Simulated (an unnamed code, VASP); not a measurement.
# BaTiO3 in two plane-wave programs, part 3 of 3

One calculation is typed for both programs; each brings its own data sets. How far apart do they land? The cell is taken from a series of runs on this material, whose earlier steps may have relaxed, scaled, displaced or heated it; both programs get it as it stands.

VASP 6.6.1 and the unnamed code.

So far: The structure; VASP: zone-centre phonons, PBEsol.

### Step 3. The unnamed code: zone-centre phonons, PBEsol

Level of this step: the unnamed code beside VASP: Kohn-Sham DFT, plane waves, PBEsol (unnamed code).

The unnamed code runs on its default PAW (the set named soft_2) files.

The same cell, functional and mesh now go to the unnamed code, which takes its cutoff from its data sets.

Input file input.yaml:

```yaml
crystal:
  lattice:
    - [3.9998, 0.0, 0.0]
    - [0.0, 3.9998, 0.0]
    - [0.0, 0.0, 4.018]
  atoms:
    - { symbol: Ba, position: [0.0, 0.0, -0.0009695289] }
    - { symbol: Ti, position: [0.5, 0.5, 0.4847518407] }
    - { symbol: O, position: [0.5, 0.5, 0.0266056153] }
    - { symbol: O, position: [0.5, 0.0, 0.5163060364] }
    - { symbol: O, position: [0.0, 0.5, 0.5163060364] }
kpoints:
  mp_grid: { grid: [6, 6, 6] }
hamiltonian:
  xc: pbesol
scf:
  occupations: { method: fixed }
output:
  eigenvalues: true
phonons:
  method: dfpt
  dielectric: true
  rigid_motions: translations
```

The run is started by

```
$ dft run input.yaml --threads 8 --pin off --max-ram 14336MiB --backend cpu --events-out ev --progress --plain --runs-dir out
```

Numbers of over 12 decimals in the logs are rounded to 6 here.

Log:

```text
Engine: dft, x86_64-unknown-linux-gnu
Pseudopotentials: kind: paw
Pseudopotential: Ba, paw, valence charge 10, recommended cutoff 420 eV (normal), Ba.paw
Pseudopotential: Ti, paw, valence charge 12, recommended cutoff 420 eV (normal), Ti.paw
Pseudopotential: O, paw, valence charge 6, recommended cutoff 420 eV (normal), O.paw
Functional definition: PBEsol
  exchange = pbesol_x
  correlation = pbesol_c
Crystal: 5 atoms, lattice volume = 64.282 Å³
Basis set: ecut = 420 eV, 1237 PW (Γ), exchange–correlation on 54×54×54 points (8 copies of the dense FFT grid, shifted against one another)
Bands: 25, of which v1, the nominal top of the filled ones, is band 20 counted from 1 (19 counted from 0)
Symmetry: 8 space group operations
k-points: 112 of 216 (irreducible under 1 space group operation, time reversal used)
Non-local potential: Ba, projectors of the file, l = 0: 3, l = 1: 2, l = 2: 2, l = 3: 2
Non-local potential: Ti, projectors of the file, l = 0: 3, l = 1: 2, l = 2: 3, l = 3: 1
Non-local potential: O, projectors of the file, l = 0: 2, l = 1: 2, l = 2: 1
PAW form: soft (Blöchl's): semilocal exchange-correlation on the pseudo side does not see the compensation charge
PAW frozen core: Ba, regenerated for the run's functional, and the local potential with it (the file was generated under x = pbe(κ = 0.804, μ = 0.219515), c = pbe(β = 0.066725))
PAW frozen core: Ti, regenerated for the run's functional, and the local potential with it (the file was generated under x = pbe(κ = 0.804, μ = 0.219515), c = pbe(β = 0.066725))
PAW frozen core: O, regenerated for the run's functional, and the local potential with it (the file was generated under x = pbe(κ = 0.804, μ = 0.219515), c = pbe(β = 0.066725))
PAW one-centre angular grid: Ba, 194 points (default); XC on 64 Gauss nodes
PAW one-centre angular grid: Ti, 590 points (default); XC on 64 Gauss nodes
PAW one-centre angular grid: O, 110 points (default); XC on 64 Gauss nodes
Initial density: superposition of atomic densities (neutral atoms: chi_scale 0, normalization atom), corrected by the library's trained network
Initial wavefunctions: pseudopotential atomic-orbital guess
Functional: x = pbesol(κ = 0.804, μ = 0.123457), c = pbesol(β = 0.046)
SCF iter   1: F=—  HF=-10027.497170 eV  |F-HF|=—  |Δ(HF+E_count)|=         —  Δρ=1.70e-2  dr2=1.61e-1  ethr=1.77e-3  ⟨swp⟩=4.5  Hψ=11873  notcnv=0  defer=236
preconditioner: auto → Resta (q_TF=auto, 2.521 Å⁻¹)  ε∞=5.8  [insulator: Δε(μ)=1.624 eV  Ē_g=11.938 eV  n_scr=18 (ndim 8)  ℏωp=26.2 eV  f_vac=0.000  ε∞_Penn≈5.8]
SCF iter   2: F=—  HF=-10027.470644 eV  |F-HF|=—  |Δ(HF+E_count)|=   2.65e-2  Δρ=8.45e-3  dr2=4.56e-2  ethr=4.02e-4  ⟨swp⟩=2.0  Hψ=5121  notcnv=0  defer=252
SCF iter   3: F=—  HF=-10027.462666 eV  |F-HF|=—  |Δ(HF+E_count)|=   7.98e-3  Δρ=1.92e-3  dr2=2.14e-3  ethr=1.14e-4  ⟨swp⟩=2.7  Hψ=4113  notcnv=0  defer=280
SCF iter   4: F=—  HF=-10027.462358 eV  |F-HF|=—  |Δ(HF+E_count)|=   3.08e-4  Δρ=6.48e-4  dr2=1.85e-4  ethr=5.36e-6  ⟨swp⟩=2.1  Hψ=5116  notcnv=0  defer=331
SCF iter   5: F=—  HF=-10027.462408 eV  |F-HF|=—  |Δ(HF+E_count)|=   4.95e-5  Δρ=3.73e-4  dr2=7.65e-5  ethr=4.62e-7  ⟨swp⟩=2.6  Hψ=4514  notcnv=0  defer=331
SCF iter   6: F=—  HF=-10027.462394 eV  |F-HF|=—  |Δ(HF+E_count)|=   1.39e-5  Δρ=7.39e-5  dr2=3.43e-6  ethr=1.91e-7  ⟨swp⟩=2.0  Hψ=4167  notcnv=0  defer=112
SCF iter   7: F=—  HF=-10027.462398 eV  |F-HF|=—  |Δ(HF+E_count)|=   3.87e-6  Δρ=4.83e-5  dr2=1.55e-6  ethr=8.58e-9  ⟨swp⟩=2.0  Hψ=4773  notcnv=0  defer=112
SCF iter   8: F=—  HF=-10027.462398 eV  |F-HF|=—  |Δ(HF+E_count)|=   1.74e-7  Δρ=1.16e-5  dr2=7.97e-8  ethr=3.87e-9  ⟨swp⟩=2.1  Hψ=3234  notcnv=0  defer=112
SCF iter   9: F=—  HF=-10027.462398 eV  |F-HF|=—  |Δ(HF+E_count)|=   2.56e-9  Δρ=1.58e-6  dr2=1.50e-9  ethr=1.99e-10  ⟨swp⟩=2.0  Hψ=4300  notcnv=0  defer=112
SCF iter  10: F=—  HF=-10027.462398 eV  |F-HF|=—  |Δ(HF+E_count)|=  4.82e-10  Δρ=4.82e-7  dr2=1.42e-10  ethr=3.76e-12  ⟨swp⟩=2.0  Hψ=4565  notcnv=0  defer=112
SCF iter  11: F=-10027.462398 eV  HF=-10027.462398 eV  |F-HF|=0.00e0  |Δ(HF+E_count)|=  2.55e-11  Δρ=8.46e-8  dr2=4.34e-12  ethr=1.00e-12  ⟨swp⟩=12.6  Hψ=18928  notcnv=0
SCF 1 converged in 11 iterations: F = -10027.462398 eV  dr2 = 4.34e-12
  greatest PAW one-centre occupation: 0.999 electrons in one spin orbital (limit 2), on the Ti atom at site 1 (counted from 0), in its partial waves of l = 0
DFPT response loops at Γ: preconditioner auto → none (the input reference at scf.mixing.eps_inf says where Resta's filter doesn't serve); β = 0.50; Broyden in place of MSR1
── the response to a field inside a basis, on 6×6×6 k-points: an SCF that follows is theirs, and a resumed run solves both again ──
Bands: 21, of which v1, the nominal top of the filled ones, is band 20 counted from 1 (19 counted from 0)
k-points: 18 of 216 (time reversal used)
Initial density: handed on by an earlier stage of this run
Initial wavefunctions: pseudopotential atomic-orbital guess (no wavefunctions were taken with the density)
Eigensolver: Dense (18 Hₖ)
SCF iter   1: F=—  HF=-10027.459277 eV  |F-HF|=—  |Δ(HF+E_count)|=         —  Δρ=5.20e-4  dr2=3.29e-5  ethr=1.00e-1
preconditioner: auto → Resta (q_TF=auto, 2.521 Å⁻¹)  ε∞=7.0  [insulator: Δε(μ)=2.218 eV  Ē_g=10.666 eV  n_scr=18 (ndim 8)  ℏωp=26.2 eV  f_vac=0.000  ε∞_Penn≈7.0]
SCF iter   2: F=—  HF=-10027.459277 eV  |F-HF|=—  |Δ(HF+E_count)|=   5.87e-9  Δρ=2.40e-4  dr2=1.52e-5  ethr=8.24e-8
SCF iter   3: F=—  HF=-10027.459278 eV  |F-HF|=—  |Δ(HF+E_count)|=   9.03e-7  Δρ=1.32e-4  dr2=3.57e-6  ethr=3.81e-8
SCF iter   4: F=—  HF=-10027.459278 eV  |F-HF|=—  |Δ(HF+E_count)|=   4.07e-8  Δρ=2.31e-5  dr2=1.83e-7  ethr=8.93e-9
SCF iter   5: F=-10027.459278 eV  HF=-10027.459278 eV  |F-HF|=2.39e-8  |Δ(HF+E_count)|=   1.67e-9  Δρ=7.05e-6  dr2=3.15e-8  ethr=4.57e-10
SCF 1 converged in 5 iterations: F = -10027.459278 eV  dr2 = 3.15e-8
DFPT response loops at Γ: mixed as the last ones told, above
SCF converged after 11 iterations
Free energy (F): -10027.462398 eV
Harris-Foulkes:  -10027.462398 eV  (|F-HF|=0.00e0)
Internal energy: -10027.462398 eV  (E = F + TS)
E sigma→0 (E₀):  -10027.462398 eV
Fermi energy:    10.187281 eV
--- Per-component energies (eV) ---
  E_band       = -144.939197
  E_kinetic    = 967.281812
  E_local      = -2105.853738  (includes V_loc(G=0)·N_el)
  E_nonlocal   = 207.037155
  E_hartree    = 819.520144
  E_xc         = -486.043603
  E_vxc        = -542.816173  (∫ρ·V_xc dr)
  E_paw        = -6616.774561  (= ΣΔE_a)
  E_vpaw       = -309.635903  (= ΣTr[D̂ρ^β])
  E_aug_tail   = 0.007399  (compensation charges beyond the density's cutoff)
  E_ewald      = -2813.033687
  E_core_change = 0.396681  (= ΣΔE_core)
  E_smearing   = -0.000000  (= −TS)
  E_closure    = 0.000000  (closes the sum)
  Σ components = -10027.462398   (vs F -10027.462398, Δ=0.00e0)
--- Band table (eV; the first three rows and the last of 112) ---
  k-point 0: bands = [... 16 lower, 9.0016, 9.8046, 9.8595, 9.8595, 12.0057, 12.3575, 12.3575, 14.3000, ... 1 higher]
  k-point 1: bands = [... 16 lower, 8.7807, 9.2948, 9.7672, 9.7672, 12.0388, 12.7726, 12.7726, 14.2982, ... 1 higher]
  k-point 2: bands = [... 16 lower, 8.3994, 8.5552, 9.5905, 9.5905, 12.1072, 13.5180, 13.5180, 14.2984, ... 1 higher]
  k-point 111: bands = [... 16 lower, 7.8223, 10.0403, 10.0403, 10.1873, 14.4304, 14.4583, 14.4583, 16.6443, ... 1 higher]
--- Phonons (Γ-DFPT): 9 representative perturbations + reference, on 112 of 216 k-points (Σ response iterations 31) ---
  k mesh reduced under 1 symmetry operation, with k and −k counted as one. Each operation leaves every solved perturbation unchanged. A smaller set is not considered because the run solves the response to a homogeneous field
  ASR residual: 1.351e-4 → 0.000e0 eV/Å²; symmetrization residual: 2.290e-6 eV/Å²
  ASR residual per site (eV/Å²): 1.83e-5 1.24e-4 1.35e-4 1.11e-4 1.11e-4
  Γ frequencies (cm⁻¹): -191.37 -191.37 0.00 0.00 0.00 158.39 163.56 163.56 279.69 279.69 286.20 303.29 452.81 452.81 509.63
  ε∞ (high-frequency dielectric tensor):
        6.475708     0.000000     0.000000
        0.000000     6.475708     0.000000
        0.000000     0.000000     5.842354
  softest optical mode at Γ: -191.37 cm⁻¹; the repairs (sum rule, projections) moved no ω² at Γ by more than (1.70 cm⁻¹)²
  Born effective charges Z* (e; rows j = field, columns β = displacement):
    site 0:
         2.74700    0.00000    0.00000
         0.00000    2.74700    0.00000
         0.00000    0.00000    2.84483
    site 1:
         6.99698    0.00000    0.00000
         0.00000    6.99698    0.00000
         0.00000    0.00000    5.97666
    site 2:
        -2.00964   -0.00000   -0.00000
        -0.00000   -2.00964    0.00000
        -0.00000   -0.00000   -4.85945
    site 3:
        -2.15180    0.00000   -0.00000
        -0.00000   -5.58253   -0.00000
        -0.00000   -0.00000   -1.98102
    site 4:
        -5.58253   -0.00000   -0.00000
        -0.00000   -2.15180   -0.00000
        -0.00000   -0.00000   -1.98102
  Z* charge neutrality: 1.394e-2 e pre-enforcement
  solved inside a basis spanned on kpoints, on 6×6×6 k-points, its susceptibility summed on 10×10×10: ε∞ is read to err by 2.3e-2, Z* by 5.6e-2 e (field_mesh: kpoints solves on kpoints); Z* is corrected for what the basis lacks
  optical modes at Γ without the LO–TO term, one row a degenerate level:
      ω (cm⁻¹)  modes    IR ((D/Å)²/amu)
       -191.37      2           156.8202
        158.39      1             6.1416
        163.56      2             4.3726
        279.69      2             0.0003
        286.20      1             0.0000
        303.29      1            43.5387
[...]
optical modes at Γ + LO–TO along q̂ = [1.0000, 0.0000, 0.0000]:
      ω (cm⁻¹)  modes    IR ((D/Å)²/amu)
[...]
optical modes at Γ + LO–TO along q̂ = [0.0000, 1.0000, 0.0000]:
      ω (cm⁻¹)  modes    IR ((D/Å)²/amu)
[...]
optical modes at Γ + LO–TO along q̂ = [0.0000, 0.0000, 1.0000]:
      ω (cm⁻¹)  modes    IR ((D/Å)²/amu)
       -191.37      2           156.8202
        163.56      2             4.3726
        177.47      1             0.1917
        279.69      2             0.0003
        286.20      1             0.0000
        450.44      1             3.8037
        452.81      2             3.4164
        711.03      1            59.9509
```

Elapsed: 30 s, on 8 threads of Intel Xeon Platinum 8488C (Sapphire Rapids), shared host; peak memory 1.2 GiB.

In the SCF lines HF is the Harris–Foulkes energy and dr2 the Hartree energy of the density residual, in eV; the loop may stop once dr2 is under the threshold and the program's other checks hold. Hψ counts applications of the Hamiltonian.

### Step 4. Side by side

Known differences besides the potentials themselves: fixed occupations in the unnamed code, narrow Gaussian smearing in VASP; VASP's response is taken on the typed mesh, the unnamed code refines its own for the field response alone; the cutoff is 420 eV in the unnamed code and 600 eV in VASP; the unnamed code makes its cores anew for this functional, VASP keeps those of its PBE data sets. Total energies have different zeros and are not compared.

Compared:

| quantity | unnamed code | VASP | difference |
| --- | --- | --- | --- |
| ε∞ xx | 6.48 | 6.51 | -0.54 % |
| ε∞ yy | 6.48 | 6.51 | -0.54 % |
| ε∞ zz | 5.84 | 5.89 | -0.77 % |
| Born charge of Ba1 (mean of the diagonal) (e) | 2.78 | 2.76 | +0.02 |
| Born charge of Ti2 (mean of the diagonal) (e) | 6.66 | 6.70 | -0.05 |
| Born charge of O3 (mean of the diagonal) (e) | -2.96 | -2.96 | 0.00 |
| optical mode 1 to 2 (imaginary, printed as negative) (cm⁻¹) | -191.4 | -182.1 | -9.2 |
| optical mode 3 (cm⁻¹) | 158.4 | 169.8 | -6.71 % |
| optical mode 4 to 5 (cm⁻¹) | 163.6 | 173.7 | -5.83 % |
| optical mode 6 to 7 (cm⁻¹) | 279.7 | 288.1 | -2.91 % |
| optical mode 8 (cm⁻¹) | 286.2 | 295.3 | -3.09 % |
| optical mode 9 (cm⁻¹) | 303.3 | 312.6 | -2.98 % |
| optical mode 10 to 11 (cm⁻¹) | 452.8 | 456.7 | -0.85 % |
| optical mode 12 (cm⁻¹) | 509.6 | 518.4 | -1.70 % |

Modes are paired by rising frequency, not by their patterns, so a pair may set unlike modes beside each other; they are those without the splitting of longitudinal modes.

### Step 5. Results

| Property | Result |
| --- | --- |
| r.m.s. difference of the optical zone-centre modes, each program's sorted by frequency (zone-centre phonons, PBEsol) | 8.8 cm⁻¹ |
| difference in optical mode 3 (zone-centre phonons, PBEsol) | -6.7 % |

The r.m.s. difference of the optical zone-centre modes, each program's sorted by frequency is 8.8 cm⁻¹ (zone-centre phonons, PBEsol). Among the rows given in per cent, the largest difference of the zone-centre phonons, PBEsol pair is in optical mode 3, -6.7 %. What causes the difference of the zone-centre phonons, PBEsol pair stays open here. How closely two codes agree says nothing of how well the functional describes the real material.

[Lines on the potential files, build, host, timing and source positions are cut from VASP's logs without a mark.]

[Logs are printed without paths, hosts, clocks, repeated set-up lines and the standing remarks that a program may print on its own settings, such as how far it seeks lower states.]

[Hosts, paths, dates, database ids (printed as entryN), source tags and the programs' standing remarks are cut or masked in the printed files.]

[VASP runs that did not converge can be left out without a line of their own.]
